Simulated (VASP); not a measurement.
# YbP (Fm-3m) in VASP: single point with LDA

Aim: the single point of YbP with LDA.

Everything below comes from runs of VASP 6.6.1. Logs are shortened: lines on timing, memory, paths and dates and some standing lists are left out, and cuts for length are marked.

## Step 1: The structure

Symmetry: Fm-3m, No. 225, cubic system. Conventional cell: a = 5.551 Å, b = 5.551 Å, c = 5.551 Å, α = 90.00°, β = 90.00°, γ = 90.00°. Yb (site symmetry m-3m) is surrounded by 6 P at 2.78 Å. P (site symmetry m-3m) has 6 Yb at 2.78 Å as nearest neighbours.

## Step 2: Single point, LDA

The input, INCAR:

```
SYSTEM = YbP
  ALGO = Normal
  EDIFF = 1E-7
  ENCUT = 520
  GGA = CA
  ISIF = 2
  ISMEAR = 1
  LASPH = .TRUE.
  LCHARG = .FALSE.
  LREAL = .FALSE.
  LWAVE = .FALSE.
  NBANDS = 22
  NELM = 100
  PREC = Accurate
  SIGMA = 0.2
```

The input, KPOINTS:

```
k-points
0
G
  9 9 9
  0 0 0
```

The input, POSCAR:

```
YbP
1.0
    0.0000000000      2.7757000000      2.7757000000
    2.7757000000      0.0000000000      2.7757000000
    2.7757000000      2.7757000000      0.0000000000
Yb P
1 1
Direct
    0.5000000000      0.5000000000      0.5000000000
    0.0000000000      0.0000000000      0.0000000000
```

Potentials or basis: VASP PAW PBE potentials, release 64 (Yb, P).

Launch:

```bash
$ cat potpaw_PBE.64/Yb/POTCAR potpaw_PBE.64/P/POTCAR > POTCAR
$ mpirun -np 1 vasp_std > vasp.out
```

OUTCAR:

```text
SYSTEM = YbP
   EDIFF = 1E-7
   ENCUT = 520
   GGA = CA
   ISIF = 2
   ISMEAR = 1
   LASPH = .TRUE.
   LREAL = .FALSE.
   NELM = 100
   PREC = Accurate

 ion  position               nearest neighbor table
   1  0.500  0.500  0.500-   2 2.78   2 2.78   2 2.78   2 2.78   2 2.78   2 2.78
   2  0.000  0.000  0.000-   1 2.78   1 2.78   1 2.78   1 2.78   1 2.78   1 2.78

  LATTYP: Found a face centered cubic cell.
 ALAT       =     5.5514000000

  Lattice vectors:

 A1 = (   0.0000000000,   2.7757000000,   2.7757000000)
 A2 = (   2.7757000000,   0.0000000000,   2.7757000000)
 A3 = (   2.7757000000,   2.7757000000,   0.0000000000)

Analysis of symmetry for initial positions (statically):
=====================================================================
 Subroutine PRICEL returns:
 Original cell was already a primitive cell.

 Routine SETGRP: Setting up the symmetry group for a
 face centered cubic supercell.

 Subroutine GETGRP returns: Found 48 space group operations
 (whereof 48 operations were pure point group operations)
 out of a pool of 48 trial point group operations.

The static configuration has the point symmetry O_h .

Analysis of symmetry for dynamics (positions and initial velocities):
=====================================================================
 Subroutine PRICEL returns:
 Original cell was already a primitive cell.

 Routine SETGRP: Setting up the symmetry group for a
 face centered cubic supercell.

 Subroutine GETGRP returns: Found 48 space group operations
 (whereof 48 operations were pure point group operations)
 out of a pool of 48 trial point group operations.

The dynamic configuration has the point symmetry O_h .

 Subroutine INISYM returns: Found 48 space group operations
 (whereof 48 operations are pure point group operations),
 and found     1 'primitive' translations

----------------------------------------------------------------------------------------

                                     Primitive cell

  volume of cell :      42.7708

  direct lattice vectors                    reciprocal lattice vectors
     0.000000000  2.775700000  2.775700000    -0.180134741  0.180134741  0.180134741
     2.775700000  0.000000000  2.775700000     0.180134741 -0.180134741  0.180134741
     2.775700000  2.775700000  0.000000000     0.180134741  0.180134741 -0.180134741

  length of vectors
     3.925432585  3.925432585  3.925432585     0.312002523  0.312002523  0.312002523

  position of ions in fractional coordinates (direct lattice)
     0.500000000  0.500000000  0.500000000
     0.000000000  0.000000000  0.000000000

  ion indices of the primitive-cell ions
   primitive index   ion index
                 1           1
                 2           2

----------------------------------------------------------------------------------------

 KPOINTS: k-points

Automatic generation of k-mesh.
 Grid dimensions read from file:
 generate k-points for:    9    9    9

 Generating k-lattice:

  Cartesian coordinates                     Fractional coordinates (reciprocal lattice)
    -0.020014971  0.020014971  0.020014971     0.111111111  0.000000000  0.000000000
     0.020014971 -0.020014971  0.020014971     0.000000000  0.111111111  0.000000000
     0.020014971  0.020014971 -0.020014971     0.000000000  0.000000000  0.111111111

  Length of vectors
     0.034666947  0.034666947  0.034666947

  Shift w.r.t. Gamma in fractional coordinates (k-lattice)
     0.000000000  0.000000000  0.000000000

 Subroutine IBZKPT returns following result:
 ===========================================

 Found     35 irreducible k-points:

 Following reciprocal coordinates:
            Coordinates               Weight
  0.000000  0.000000  0.000000      1.000000
  0.111111  0.000000  0.000000      8.000000
  0.222222  0.000000  0.000000      8.000000
  0.333333  0.000000  0.000000      8.000000
  0.444444  0.000000  0.000000      8.000000
  0.111111  0.111111  0.000000      6.000000
[... 16 lines left out ...]
 -0.333333  0.333333  0.000000     12.000000
  0.444444  0.444444  0.000000      6.000000
 [... further k-points ...]
   k-points           NKPTS =     35   k-points in BZ     NKDIM =     35   number of bands    NBANDS=     22
   number of dos      NEDOS =    301   number of ions     NIONS =      2
   total plane-waves  NPLWV =  27000
   dimension x,y,z NGX =    30 NGY =   30 NGZ =   30
   dimension x,y,z NGXF=    60 NGYF=   60 NGZF=   60
   ions per type =               1   1
   NGX,Y,Z   is equivalent  to a cutoff of  12.71, 12.71, 12.71 a.u.
   NGXF,Y,Z  is equivalent  to a cutoff of  25.41, 25.41, 25.41 a.u.
 SYSTEM =  YbP
   PREC   = accura    normal or accurate (medium, high low for compatibility)
   ISTART =      0    job   : 0-new  1-cont  2-samecut
   ICHARG =      2    charge: 1-file 2-atom 10-const
   ISPIN  =      1    spin polarized calculation?
   LNONCOLLINEAR =      F non collinear calculations
   LSORBIT =      F    spin-orbit coupling
   LASPH  =      T    aspherical Exc in radial PAW
   ENCUT  =  520.0 eV  38.22 Ry    6.18 a.u.   7.30  7.30  7.30*2*pi/ulx,y,z
   NELM   =    100;   NELMIN=  2; NELMDL= -5     # of ELM steps
   EDIFF  = 0.1E-06   stopping-criterion for ELM
   LREAL  =      F    real-space projection
   EDIFFG = 0.1E-05   stopping-criterion for IOM
   NSW    =      0    number of steps for IOM
   IBRION =     -1    ionic relax: 0-MD 1-quasi-New 2-CG
   NFREE  =      0    steps in history (QN), initial steepest desc. (CG)
   ISIF   =      2    stress and relaxation
   ISYM   =      2    0-nonsym 1-usesym 2-fastsym
   POTIM  = 0.5000    time-step for ionic-motion
   TEBEG  =    0.0;   TEEND  =   0.0 temperature during run
   PSTRESS=    0.0 pullay stress
   NELECT =      29.0000    total number of electrons
   NUPDOWN=      -1.0000    fix difference up-down
   EMIN   =  10.00;   EMAX   =-10.00  energy-range for DOS
   EFERMI =   0.00;   METHOD = LEGACY
   ISMEAR =     1;   SIGMA  =   0.20  broadening in eV -4-tet -1-fermi 0-gaus
   EFERMI_NEDOS =   21; number of points for ismear=-14 and -15
   IALGO  =     38    algorithm
   IMIX   =      4    mixing-type and parameters
     AMIX     =   0.40;   BMIX     =  1.00
     AMIX_MAG =   1.60;   BMIX_MAG =  1.00
  volume/ion in A,a.u.               =      21.39       144.32
  Fermi-wavevector in a.u.,A,eV,Ry     =   1.438219  2.717840 28.143290  2.068473
  Thomas-Fermi vector in A             =   2.557210
   LORBIT       =      0    0 simple, 1 ext, 2 COOP (PROOUT), +10 PAW based schemes
   GGA     = CA    functional components
   LHFCALC =     F    Hartree Fock is set to
   AEXX    =    0.0000 exact exchange contribution
   IVDW    =     0    specifies the selected vdW correction
   LEPSILON=     F    determine dielectric tensor
   LRPA    =     F    only Hartree local field effects (RPA)
 non-spin polarized calculation
 Methfessel and Paxton  Order N= 1 SIGMA  =   0.20
  energy-cutoff  :      520.00
  volume of cell :       42.77
 maximum number of plane-waves:      1167
 NGX is ok and might be reduce to    30
   NGX = 15   NGY = 15   NGZ = 15

 number of electron      29.0000011 magnetization

 Free energy of the ion-electron system (eV)
  ---------------------------------------------------
  ext. energy  EPLUGINS =         0.00000000
  ---------------------------------------------------
  free energy    TOTEN  =       -12.75306936 eV

  energy without entropy =      -12.84612173  energy(sigma->0) =      -12.78408682

 E-fermi :   3.0292     XC(G=0): -11.0660

 val. band max:        2.9874757560   @ k =   0.4444   0.3333   0.0000
 cond. band min:       3.0498391115   @ k =   0.4444   0.2222   0.0000
 fundamental gap:      0.0623633555
 Fermi energy:         3.0291773131

 k-point     1 :       0.0000    0.0000    0.0000
  band No.  band energies     occupation
      1     -47.5197      2.00000
      2     -19.8416      2.00000
      3     -19.8416      2.00000
      4     -19.8416      2.00000
      5      -7.2396      2.00000
      6       2.3172      2.00001
[... 14 lines left out ...]
     21       8.0619      0.00000
     22      12.6162      0.00000

 k-point     2 :       0.1111    0.0000    0.0000
  band No.  band energies     occupation
      1     -47.5187      2.00000
      2     -19.8732      2.00000
      3     -19.8447      2.00000
      4     -19.8447      2.00000
      5      -7.0653      2.00000
      6       2.1348      2.00000
[... 14 lines left out ...]
     21       8.8616      0.00000
     22      13.2160      0.00000

 k-point     3 :       0.2222    0.0000    0.0000
  band No.  band energies     occupation
      1     -47.5163      2.00000
      2     -19.9518      2.00000
      3     -19.8524      2.00000
      4     -19.8524      2.00000
      5      -6.5833      2.00000
      6       1.2330      2.00000
[... 14 lines left out ...]
     21      10.3922      0.00000
     22      14.1954      0.00000

 k-point     4 :       0.3333    0.0000    0.0000
  band No.  band energies     occupation
      1     -47.5136      2.00000
      2     -20.0386      2.00000
      3     -19.8611      2.00000
      4     -19.8611      2.00000
      5      -5.9257      2.00000
      6      -0.0370      2.00000
[... 14 lines left out ...]
     21      10.8443      0.00000
     22      14.1094      0.00000

 k-point     5 :       0.4444    0.0000    0.0000
  band No.  band energies     occupation
      1     -47.5118      2.00000
      2     -20.0940      2.00000
      3     -19.8667      2.00000
      4     -19.8667      2.00000
      5      -5.3758      2.00000
      6      -0.9234      2.00000
[... 417 lines left out ...]
 k-point    22 :      -0.4444    0.3333    0.0000
  band No.  band energies     occupation
      1     -47.5093      2.00000
      2     -20.0318      2.00000
      3     -19.9631      2.00000
      4     -19.9080      2.00000
      5      -5.6568      2.00000
      6       0.6231      2.00000
[... 14 lines left out ...]
     21      11.3985      0.00000
     22      13.6533      0.00000

 k-point    23 :      -0.3333    0.3333    0.0000
  band No.  band energies     occupation
      1     -47.5095      2.00000
      2     -20.0111      2.00000
      3     -19.9938      2.00000
      4     -19.8931      2.00000
      5      -5.5030      2.00000
      6       0.1821      2.00000
[... 14 lines left out ...]
     21      11.9947      0.00000
     22      13.6033      0.00000

 k-point    24 :       0.4444    0.4444    0.0000
  band No.  band energies     occupation
      1     -47.5092      2.00000
      2     -20.0497      2.00000
      3     -19.9241      2.00000
      4     -19.9241      2.00000
      5      -5.9078      2.00000
      6       0.7725      2.00000
[... 14 lines left out ...]
     21      11.3370      0.00000
     22      14.8041      0.00000

 [... further k-points ...]
[... 5 lines left out ...]
  --------------------------------------------------------------------------------------
  -------------------------------------------------------------------------------------
  Total       -1.0359619     -1.0359619     -1.0359619      0.0000000      0.0000000      0.0000000
  in kB      -38.8067085    -38.8067085    -38.8067085      0.0000000      0.0000000      0.0000000
  external PRESSURE =     -38.8067085 kB  Pullay stress =       0.0000000 kB

 VOLUME and BASIS-vectors are now :
 -----------------------------------------------------------------------------
  energy-cutoff  :      520.00
  volume of cell :       42.77
      direct lattice vectors                 reciprocal lattice vectors
     0.000000000  2.775700000  2.775700000    -0.180134741  0.180134741  0.180134741
     2.775700000  0.000000000  2.775700000     0.180134741 -0.180134741  0.180134741
     2.775700000  2.775700000  0.000000000     0.180134741  0.180134741 -0.180134741

 POSITION                                       TOTAL-FORCE (eV/Angst)
 -----------------------------------------------------------------------------------
      2.77570      2.77570      2.77570        -0.000000      0.000000      0.000000
      0.00000      0.00000      0.00000         0.000000     -0.000000      0.000000
 -----------------------------------------------------------------------------------
    total drift:                                0.000000     -0.000000      0.000000

  FREE ENERGIE OF THE ION-ELECTRON SYSTEM (eV)
  ---------------------------------------------------
  free  energy   TOTEN  =       -12.7530693607 eV

  energy  without entropy=      -12.8461217285  energy(sigma->0) =      -12.78408682
```

Wall time 40 s (1 thread of Intel Xeon 6975P-C (Granite Rapids), shared host); peak memory 0.18 GiB.

Results:

| Quantity | Value |
| --- | --- |
| Free energy | -12.7531 eV |
| Pressure | -3.9 GPa |
| Band gap on the k mesh | none (metal or under the smearing width) |

Levels at points of the mesh, in eV from the Fermi level:
```tsv
k point	band 12	band 13	band 14	band 15	band 16	band 17
(0.00, 0.00, 0.00)	-0.23	1.53	1.53	1.53	2.76	2.76
```

Caveat: the PAW data sets were made with another functional, which shifts forces and pressure a little; without U or exact exchange the f levels are misplaced, which can shift volumes. Spin polarisation is off, so any magnetic state and its effect on volume and gap are missing.
